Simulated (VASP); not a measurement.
# BaLiF3 (Pm-3m) in VASP: further runs

The runs below take BaLiF3 through single point, with r2SCAN+D3(BJ).

Everything below comes from runs of VASP 6.6.1. Logs are shortened: lines on timing, memory, paths and dates and some standing lists are left out, and cuts for length are marked.

## Step 1: The cell of the first run

The structure is cubic, space group Pm-3m (No. 221). Conventional cell: a = 3.921 Å, b = 3.921 Å, c = 3.921 Å, α = 90.00°, β = 90.00°, γ = 90.00°. Within 3.7 Å of Ba (site symmetry m-3m) lie 12 F at 2.77 Å and 8 Li at 3.40 Å. Li (site symmetry m-3m) has 6 F at 1.96 Å within 2.6 Å. Within 2.6 Å of F (site symmetry 4/mmm) lie 2 Li at 1.96 Å.

## Step 2: Single point, r2SCAN+D3(BJ)

The input, POSCAR:

```
BaLiF3
1.0
    3.9209835476      0.0000000000      0.0000000000
    0.0000000000      3.9209835476      0.0000000000
    0.0000000000      0.0000000000      3.9209835476
Ba Li F
1 1 3
Direct
    0.0000000000      0.0000000000      0.0000000000
    0.5000000000      0.5000000000      0.5000000000
    0.0000000000      0.5000000000      0.5000000000
    0.5000000000      0.5000000000      0.0000000000
    0.5000000000      0.0000000000      0.5000000000
```

The input, INCAR.step1:

```
SYSTEM = BaLiF3
  ALGO = Normal
  EDIFF = 1E-4
  ENCUT = 520
  GGA = PE
  ISMEAR = 0
  LASPH = .TRUE.
  LCHARG = .FALSE.
  LREAL = .FALSE.
  LWAVE = .TRUE.
  NBANDS = 25
  NELM = 100
  PREC = Accurate
  SIGMA = 0.01
```

The input, INCAR.step2:

```
SYSTEM = BaLiF3
  ALGO = Normal
  EDIFF = 1E-6
  ENCUT = 520
  ISIF = 2
  ISMEAR = 0
  ISTART = 1
  IVDW = 12
  LASPH = .TRUE.
  LCHARG = .TRUE.
  LELF = .TRUE.
  LMIXTAU = .TRUE.
  LREAL = .FALSE.
  LVHAR = .TRUE.
  LWAVE = .FALSE.
  METAGGA = R2SCAN
  NBANDS = 25
  NELM = 100
  PREC = Accurate
  SIGMA = 0.01
  VDW_A1 = 0.49484001
  VDW_A2 = 5.73083694
  VDW_S6 = 1.0
  VDW_S8 = 0.78981345
```

The input, KPOINTS:

```
k-points
0
G
  4 4 4
  0 0 0
```

Potentials or basis: VASP PAW PBE potentials, release 64 (Ba_sv, Li_sv, F).

The run is started by

```console
$ cat potpaw_PBE.64/Ba_sv/POTCAR potpaw_PBE.64/Li_sv/POTCAR potpaw_PBE.64/F/POTCAR > POTCAR
$ cp INCAR.step1 INCAR
$ mpirun -np 1 vasp_std > vasp.out
$ cp INCAR.step2 INCAR
$ mpirun -np 1 vasp_std > vasp.out
```

OUTCAR:

```text
SYSTEM = BaLiF3
   EDIFF = 1E-6
   ENCUT = 520
   ISIF = 2
   ISMEAR = 0
   ISTART = 1
   IVDW = 12
   LASPH = .TRUE.
   LREAL = .FALSE.
   METAGGA = R2SCAN
   NELM = 100
   PREC = Accurate
 IVDW          = 12

 ion  position               nearest neighbor table
   1  0.000  0.000  0.000-   3 2.77   4 2.77   5 2.77   3 2.77   5 2.77   3 2.77   4 2.77   3 2.77
                             4 2.77   5 2.77   5 2.77   4 2.77   2 3.40   2 3.40   2 3.40   2 3.40
   2  0.500  0.500  0.500-   3 1.96   4 1.96   5 1.96   4 1.96   5 1.96   3 1.96   1 3.40   1 3.40
                             1 3.40   1 3.40   1 3.40   1 3.40   1 3.40   1 3.40
   3  0.000  0.500  0.500-   2 1.96   2 1.96   1 2.77   1 2.77   1 2.77   1 2.77
   4  0.500  0.500  0.000-   2 1.96   2 1.96   1 2.77   1 2.77   1 2.77   1 2.77
   5  0.500  0.000  0.500-   2 1.96   2 1.96   1 2.77   1 2.77   1 2.77   1 2.77

  LATTYP: Found a simple cubic cell.
 ALAT       =     3.9209835476

  Lattice vectors:

 A1 = (   3.9209835476,   0.0000000000,   0.0000000000)
 A2 = (   0.0000000000,   3.9209835476,   0.0000000000)
 A3 = (   0.0000000000,   0.0000000000,   3.9209835476)

Analysis of symmetry for initial positions (statically):
=====================================================================
 Subroutine PRICEL returns:
 Original cell was already a primitive cell.

 Routine SETGRP: Setting up the symmetry group for a
 simple cubic supercell.

 Subroutine GETGRP returns: Found 48 space group operations
 (whereof 48 operations were pure point group operations)
 out of a pool of 48 trial point group operations.

The static configuration has the point symmetry O_h .

Analysis of symmetry for dynamics (positions and initial velocities):
=====================================================================
 Subroutine PRICEL returns:
 Original cell was already a primitive cell.

 Routine SETGRP: Setting up the symmetry group for a
 simple cubic supercell.

 Subroutine GETGRP returns: Found 48 space group operations
 (whereof 48 operations were pure point group operations)
 out of a pool of 48 trial point group operations.

The dynamic configuration has the point symmetry O_h .

 Subroutine INISYM returns: Found 48 space group operations
 (whereof 48 operations are pure point group operations),
 and found     1 'primitive' translations

----------------------------------------------------------------------------------------

                                     Primitive cell

  volume of cell :      60.2816

  direct lattice vectors                    reciprocal lattice vectors
     3.920983548  0.000000000  0.000000000     0.255038050  0.000000000  0.000000000
     0.000000000  3.920983548  0.000000000     0.000000000  0.255038050  0.000000000
     0.000000000  0.000000000  3.920983548     0.000000000  0.000000000  0.255038050

  length of vectors
     3.920983548  3.920983548  3.920983548     0.255038050  0.255038050  0.255038050

  position of ions in fractional coordinates (direct lattice)
     0.000000000  0.000000000  0.000000000
     0.500000000  0.500000000  0.500000000
     0.000000000  0.500000000  0.500000000
     0.500000000  0.500000000  0.000000000
     0.500000000  0.000000000  0.500000000

  ion indices of the primitive-cell ions
   primitive index   ion index
                 1           1
                 2           2
                 3           3
                 4           4
                 5           5

----------------------------------------------------------------------------------------

 KPOINTS: k-points

Automatic generation of k-mesh.
 Grid dimensions read from file:
 generate k-points for:    4    4    4

 Generating k-lattice:

  Cartesian coordinates                     Fractional coordinates (reciprocal lattice)
     0.063759513  0.000000000  0.000000000     0.250000000  0.000000000  0.000000000
     0.000000000  0.063759513  0.000000000     0.000000000  0.250000000  0.000000000
     0.000000000  0.000000000  0.063759513     0.000000000  0.000000000  0.250000000

  Length of vectors
     0.063759513  0.063759513  0.063759513

  Shift w.r.t. Gamma in fractional coordinates (k-lattice)
     0.000000000  0.000000000  0.000000000

 Subroutine IBZKPT returns following result:
 ===========================================

 Found     10 irreducible k-points:

 Following reciprocal coordinates:
            Coordinates               Weight
  0.000000  0.000000  0.000000      1.000000
  0.250000  0.000000  0.000000      6.000000
  0.500000  0.000000  0.000000      3.000000
  0.250000  0.250000  0.000000     12.000000
  0.500000  0.250000  0.000000     12.000000
  0.500000  0.500000  0.000000      3.000000
  0.250000  0.250000  0.250000      8.000000
  0.500000  0.250000  0.250000     12.000000
  0.500000  0.500000  0.250000      6.000000
  0.500000  0.500000  0.500000      1.000000
   k-points           NKPTS =     10   k-points in BZ     NKDIM =     10   number of bands    NBANDS=     25
   number of dos      NEDOS =    301   number of ions     NIONS =      5
   total plane-waves  NPLWV =  27000
   dimension x,y,z NGX =    30 NGY =   30 NGZ =   30
   dimension x,y,z NGXF=    60 NGYF=   60 NGZF=   60
   ions per type =               1   1   3
   NGX,Y,Z   is equivalent  to a cutoff of  12.72, 12.72, 12.72 a.u.
   NGXF,Y,Z  is equivalent  to a cutoff of  25.44, 25.44, 25.44 a.u.
 SYSTEM =  BaLiF3
   PREC   = accura    normal or accurate (medium, high low for compatibility)
   ISTART =      1    job   : 0-new  1-cont  2-samecut
   ICHARG =      0    charge: 1-file 2-atom 10-const
   ISPIN  =      1    spin polarized calculation?
   LNONCOLLINEAR =      F non collinear calculations
   LSORBIT =      F    spin-orbit coupling
   LASPH  =      T    aspherical Exc in radial PAW
   ENCUT  =  520.0 eV  38.22 Ry    6.18 a.u.   7.29  7.29  7.29*2*pi/ulx,y,z
   NELM   =    100;   NELMIN=  2; NELMDL=  0     # of ELM steps
   EDIFF  = 0.1E-05   stopping-criterion for ELM
   LREAL  =      F    real-space projection
   EDIFFG = 0.1E-04   stopping-criterion for IOM
   NSW    =      0    number of steps for IOM
   IBRION =     -1    ionic relax: 0-MD 1-quasi-New 2-CG
   NFREE  =      0    steps in history (QN), initial steepest desc. (CG)
   ISIF   =      2    stress and relaxation
   ISYM   =      2    0-nonsym 1-usesym 2-fastsym
   POTIM  = 0.5000    time-step for ionic-motion
   TEBEG  =    0.0;   TEEND  =   0.0 temperature during run
   PSTRESS=    0.0 pullay stress
   NELECT =      34.0000    total number of electrons
   NUPDOWN=      -1.0000    fix difference up-down
   EMIN   =  10.00;   EMAX   =-10.00  energy-range for DOS
   EFERMI =   0.00;   METHOD = LEGACY
   ISMEAR =     0;   SIGMA  =   0.01  broadening in eV -4-tet -1-fermi 0-gaus
   EFERMI_NEDOS =   21; number of points for ismear=-14 and -15
   IALGO  =     38    algorithm
   IMIX   =      4    mixing-type and parameters
     AMIX     =   0.40;   BMIX     =  1.00
     AMIX_MAG =   1.60;   BMIX_MAG =  1.00
  volume/ion in A,a.u.               =      12.06        81.36
  Fermi-wavevector in a.u.,A,eV,Ry     =   1.352611  2.556063 24.892613  1.829555
  Thomas-Fermi vector in A             =   2.479935
   LORBIT       =      0    0 simple, 1 ext, 2 COOP (PROOUT), +10 PAW based schemes
   METAGGA = R2SCAN    functional components
   LHFCALC =     F    Hartree Fock is set to
   AEXX    =    0.0000 exact exchange contribution
   IVDW    =    12    specifies the selected vdW correction
   LEPSILON=     F    determine dielectric tensor
   LRPA    =     F    only Hartree local field effects (RPA)
 non-spin polarized calculation
 Gauss-broadening in eV      SIGMA  =   0.01
  energy-cutoff  :      520.00
  volume of cell :       60.28
 maximum number of plane-waves:      1647
 NGX is ok and might be reduce to    30
   NGX = 15   NGY = 15   NGZ = 15

 number of electron      33.9999974 magnetization

 Free energy of the ion-electron system (eV)
  ---------------------------------------------------
  ext. energy  EPLUGINS =         0.00000000
  ---------------------------------------------------
  free energy    TOTEN  =       -57.01361095 eV

  energy without entropy =      -57.01361095  energy(sigma->0) =      -57.01361095

 E-fermi :  -0.5728     XC(G=0): -10.9670

 val. band max:       -0.7298131288   @ k =   0.0000   0.0000   0.0000
 cond. band min:       6.6745853472   @ k =   0.0000   0.0000   0.0000
 fundamental gap:      7.4043984760
 Fermi energy:        -0.5727830408

 k-point     1 :       0.0000    0.0000    0.0000
  band No.  band energies     occupation
      1     -42.6335      2.00000
      2     -24.7860      2.00000
      3     -21.4848      2.00000
      4     -21.2365      2.00000
      5     -21.2365      2.00000
      6      -9.2520      2.00000
[... 17 lines left out ...]
     24      18.1017      0.00000
     25      18.1017      0.00000

 k-point     2 :       0.2500    0.0000    0.0000
  band No.  band energies     occupation
      1     -42.6325      2.00000
      2     -24.6639      2.00000
      3     -21.6085      2.00000
      4     -21.3202      2.00000
      5     -21.2292      2.00000
      6      -9.2054      2.00000
[... 17 lines left out ...]
     24      16.7608      0.00000
     25      18.5087      0.00000

 k-point     3 :       0.5000    0.0000    0.0000
  band No.  band energies     occupation
      1     -42.6314      2.00000
      2     -24.5263      2.00000
      3     -21.7888      2.00000
      4     -21.3617      2.00000
      5     -21.2210      2.00000
      6      -9.1601      2.00000
[... 160 lines left out ...]
 k-point     9 :       0.5000    0.5000    0.2500
  band No.  band energies     occupation
      1     -42.6286      2.00000
      2     -24.3130      2.00000
      3     -21.5306      2.00000
      4     -21.5306      2.00000
      5     -21.4906      2.00000
      6      -9.7490      2.00000
[... 17 lines left out ...]
     24      15.9445      0.00000
     25      16.3341      0.00000

 k-point    10 :       0.5000    0.5000    0.5000
  band No.  band energies     occupation
      1     -42.6276      2.00000
      2     -24.2736      2.00000
      3     -21.5084      2.00000
      4     -21.5084      2.00000
      5     -21.5084      2.00000
      6      -9.9512      2.00000
[... 17 lines left out ...]
     24      17.0831      0.00000
     25      17.0834      0.00000

------------------------ aborting loop because EDIFF is reached ----------------------------------------

 Edisp (eV)   -0.42604

 E8    (eV) :    -0.1529

  FORCE on cell =-STRESS in cart. coord.  units (eV):
  Direction    XX          YY          ZZ          XY          YZ          ZX
  --------------------------------------------------------------------------------------
  -------------------------------------------------------------------------------------
  Total       1.42714     1.42714     1.42714    -0.00000    -0.00000     0.00000
  in kB      37.93072    37.93072    37.93072    -0.00000    -0.00000     0.00000
  external pressure =       37.93 kB  Pullay stress =        0.00 kB

 VOLUME and BASIS-vectors are now :
 -----------------------------------------------------------------------------
  energy-cutoff  :      520.00
  volume of cell :       60.28
      direct lattice vectors                 reciprocal lattice vectors
     3.920983548  0.000000000  0.000000000     0.255038050  0.000000000  0.000000000
     0.000000000  3.920983548  0.000000000     0.000000000  0.255038050  0.000000000
     0.000000000  0.000000000  3.920983548     0.000000000  0.000000000  0.255038050

 POSITION                                       TOTAL-FORCE (eV/Angst)
 -----------------------------------------------------------------------------------
      0.00000      0.00000      0.00000         0.000000      0.000000      0.000000
      1.96049      1.96049      1.96049         0.000000      0.000000      0.000000
      0.00000      1.96049      1.96049         0.000000      0.000000      0.000000
      1.96049      1.96049      0.00000         0.000000      0.000000      0.000000
      1.96049      0.00000      1.96049         0.000000      0.000000      0.000000
 -----------------------------------------------------------------------------------
    total drift:                                0.000000      0.000000     -0.000000

  FREE ENERGIE OF THE ION-ELECTRON SYSTEM (eV)
  ---------------------------------------------------
  free  energy   TOTEN  =       -57.4396482601 eV

  energy  without entropy=      -57.4396482601  energy(sigma->0) =      -57.43964826
```

Run time: 72 s. Hardware: 1 thread of AMD EPYC 9R45 (Zen 5), shared host; peak memory 0.15 GiB.

What came out:

* Free energy: -57.4396 eV
* Band gap on the k mesh: 7.40 eV, direct
* Dispersion energy per atom: -0.085 eV

Caveat: the cutoff is under 1.25 times the usual one of these potentials, so pressure, stress and relaxed cells hold a basis-set (Pulay) error; the PAW data sets were made with another functional, which shifts forces and pressure a little; spin-orbit coupling is left out, which moves the levels of the heavy elements. r2SCAN opens gaps a little over a GGA but as a rule still falls short of measured ones.

## Step 3: Single point, r2SCAN+D3(BJ)

This run uses another cell than the first one, of 12.44 Å³/atom, 1.032 times its volume.

Changes to POSCAR since step 2:

```diff
@@ -2,5 +2,5 @@
 1.0
-    3.9209835476      0.0000000000      0.0000000000
-    0.0000000000      3.9209835476      0.0000000000
-    0.0000000000      0.0000000000      3.9209835476
+    3.9618300659      0.0000000000      0.0000000000
+    0.0000000000      3.9618300659      0.0000000000
+    0.0000000000      0.0000000000      3.9618300659
 Ba Li F
```

The input, INCAR.step1:

```
SYSTEM = BaLiF3
  PREC = Accurate
  ENCUT = 520
  ISMEAR = 0
  SIGMA = 0.01
  LREAL = .FALSE.
  LASPH = .TRUE.
  NELM = 100
  NBANDS = 25
  GGA = PE
  ALGO = Normal
  EDIFF = 1E-4
  LWAVE = .TRUE.
  LCHARG = .FALSE.
```

The input, INCAR.step2:

```
SYSTEM = BaLiF3
  PREC = Accurate
  ENCUT = 520
  EDIFF = 1E-6
  ISMEAR = 0
  SIGMA = 0.01
  LREAL = .FALSE.
  LASPH = .TRUE.
  NELM = 100
  ALGO = Normal
  ISIF = 2
  LWAVE = .FALSE.
  LCHARG = .TRUE.
  METAGGA = R2SCAN
  LMIXTAU = .TRUE.
  IVDW = 12
  VDW_S6 = 1.0
  VDW_S8 = 0.78981345
  VDW_A1 = 0.49484001
  VDW_A2 = 5.73083694
  LELF = .TRUE.
  LVHAR = .TRUE.
  NBANDS = 25
  ISTART = 1
```

The input, KPOINTS:

```
regular mesh
0
G
  4 4 4
  0 0 0
```

Potentials or basis: VASP PAW PBE potentials, release 64 (Ba_sv, Li_sv, F).

The run is started by

```console
$ cat potpaw_PBE.64/Ba_sv/POTCAR potpaw_PBE.64/Li_sv/POTCAR potpaw_PBE.64/F/POTCAR > POTCAR
$ cp INCAR.step1 INCAR
$ mpirun -np 1 vasp_std > vasp.out
$ cp INCAR.step2 INCAR
$ mpirun -np 1 vasp_std > vasp.out
```

Run time: 58 s. Hardware: 1 thread of AMD EPYC 9R45 (Zen 5), shared host; peak memory 0.14 GiB.

The run converged. Its results:

```yaml
Free_energy: -57.4715 eV
Band_gap_on_the_k_mesh: 7.36 eV, direct
Dispersion_energy_per_atom: -0.083 eV
```

Levels at points of the mesh, in eV from the valence-band top:
```csv
k point,band 13,band 14,band 15,band 16,band 17,band 18,band 19,band 20,band 21,band 22
"(0.00, 0.00, 0.00)",-0.85,-0.85,0.00,0.00,0.00,7.36,7.36,9.43,10.78,10.78
"(0.50, 0.00, 0.00)",-1.09,-0.78,-0.78,-0.49,-0.49,8.82,9.55,11.21,11.74,11.74
"(0.50, 0.50, 0.00)",-1.39,-0.61,-0.61,-0.25,-0.20,9.78,9.99,11.75,11.75,13.28
"(0.50, 0.50, 0.50)",-0.24,-0.24,-0.15,-0.15,-0.15,8.96,8.96,8.96,12.84,12.84
```

Caveat: the cutoff is under 1.25 times the usual one of these potentials, so pressure, stress and relaxed cells hold a basis-set (Pulay) error; the PAW data sets were made with another functional, which shifts forces and pressure a little; spin-orbit coupling is left out, which moves the levels of the heavy elements. r2SCAN opens gaps a little over a GGA but as a rule still falls short of measured ones.

## Step 4: Single point, r2SCAN+D3(BJ)

This run uses another cell than the first one, of 12.82 Å³/atom, 1.063 times its volume.

Changes to POSCAR since step 3:

```diff
@@ -2,5 +2,5 @@
 1.0
-    3.9618300659      0.0000000000      0.0000000000
-    0.0000000000      3.9618300659      0.0000000000
-    0.0000000000      0.0000000000      3.9618300659
+    4.0018512601      0.0000000000      0.0000000000
+    0.0000000000      4.0018512601      0.0000000000
+    0.0000000000      0.0000000000      4.0018512601
 Ba Li F
```

The input, INCAR.step1:

```
SYSTEM = BaLiF3
  PREC = Accurate
  ENCUT = 520
  ISMEAR = 0
  SIGMA = 0.01
  LREAL = .False.
  LASPH = .True.
  NELM = 100
  NBANDS = 25
  GGA = PE
  ALGO = Normal
  EDIFF = 1E-4
  LWAVE = .True.
  LCHARG = .False.
```

The input, INCAR.step2:

```
SYSTEM = BaLiF3
  PREC = Accurate
  ENCUT = 520
  EDIFF = 1E-6
  ISMEAR = 0
  SIGMA = 0.01
  LREAL = .False.
  LASPH = .True.
  NELM = 100
  ALGO = Normal
  ISIF = 2
  LWAVE = .False.
  LCHARG = .False.
  METAGGA = R2SCAN
  LMIXTAU = .True.
  IVDW = 12
  VDW_S6 = 1.0
  VDW_S8 = 0.78981345
  VDW_A1 = 0.49484001
  VDW_A2 = 5.73083694
  NBANDS = 25
  ISTART = 1
```

The input, KPOINTS:

```
Automatic mesh
0
Gamma
  4 4 4
  0 0 0
```

The run is started by

```console
$ cat potpaw_PBE.64/Ba_sv/POTCAR potpaw_PBE.64/Li_sv/POTCAR potpaw_PBE.64/F/POTCAR > POTCAR
$ cp INCAR.step1 INCAR
$ mpirun -np 1 vasp_std > vasp.out
$ cp INCAR.step2 INCAR
$ mpirun -np 1 vasp_std > vasp.out
```

Wall time 66 s (1 thread of AMD EPYC 9R45 (Zen 5), shared host); peak memory 0.15 GiB.

Results (log left out):

```
Free energy                : -57.4717 eV
Band gap on the k mesh     : 7.31 eV, direct
Dispersion energy per atom : -0.080 eV
```

Levels at points of the mesh, in eV from the valence-band top:
```tsv
k point	band 13	band 14	band 15	band 16	band 17	band 18	band 19	band 20	band 21	band 22
(0.00, 0.00, 0.00)	-0.79	-0.79	0.00	0.00	0.00	7.31	7.31	9.14	10.64	10.64
(0.50, 0.00, 0.00)	-1.04	-0.75	-0.75	-0.45	-0.45	8.71	9.36	11.04	11.52	11.52
(0.50, 0.50, 0.00)	-1.31	-0.60	-0.60	-0.22	-0.17	9.61	9.83	11.53	11.53	13.01
(0.50, 0.50, 0.50)	-0.21	-0.21	-0.13	-0.13	-0.13	8.83	8.83	8.83	12.59	12.59
```

Caveat: the cutoff is under 1.25 times the usual one of these potentials, so pressure, stress and relaxed cells hold a basis-set (Pulay) error; the PAW data sets were made with another functional, which shifts forces and pressure a little; spin-orbit coupling is left out, which moves the levels of the heavy elements.

(Part 1 of 2 ends here.)
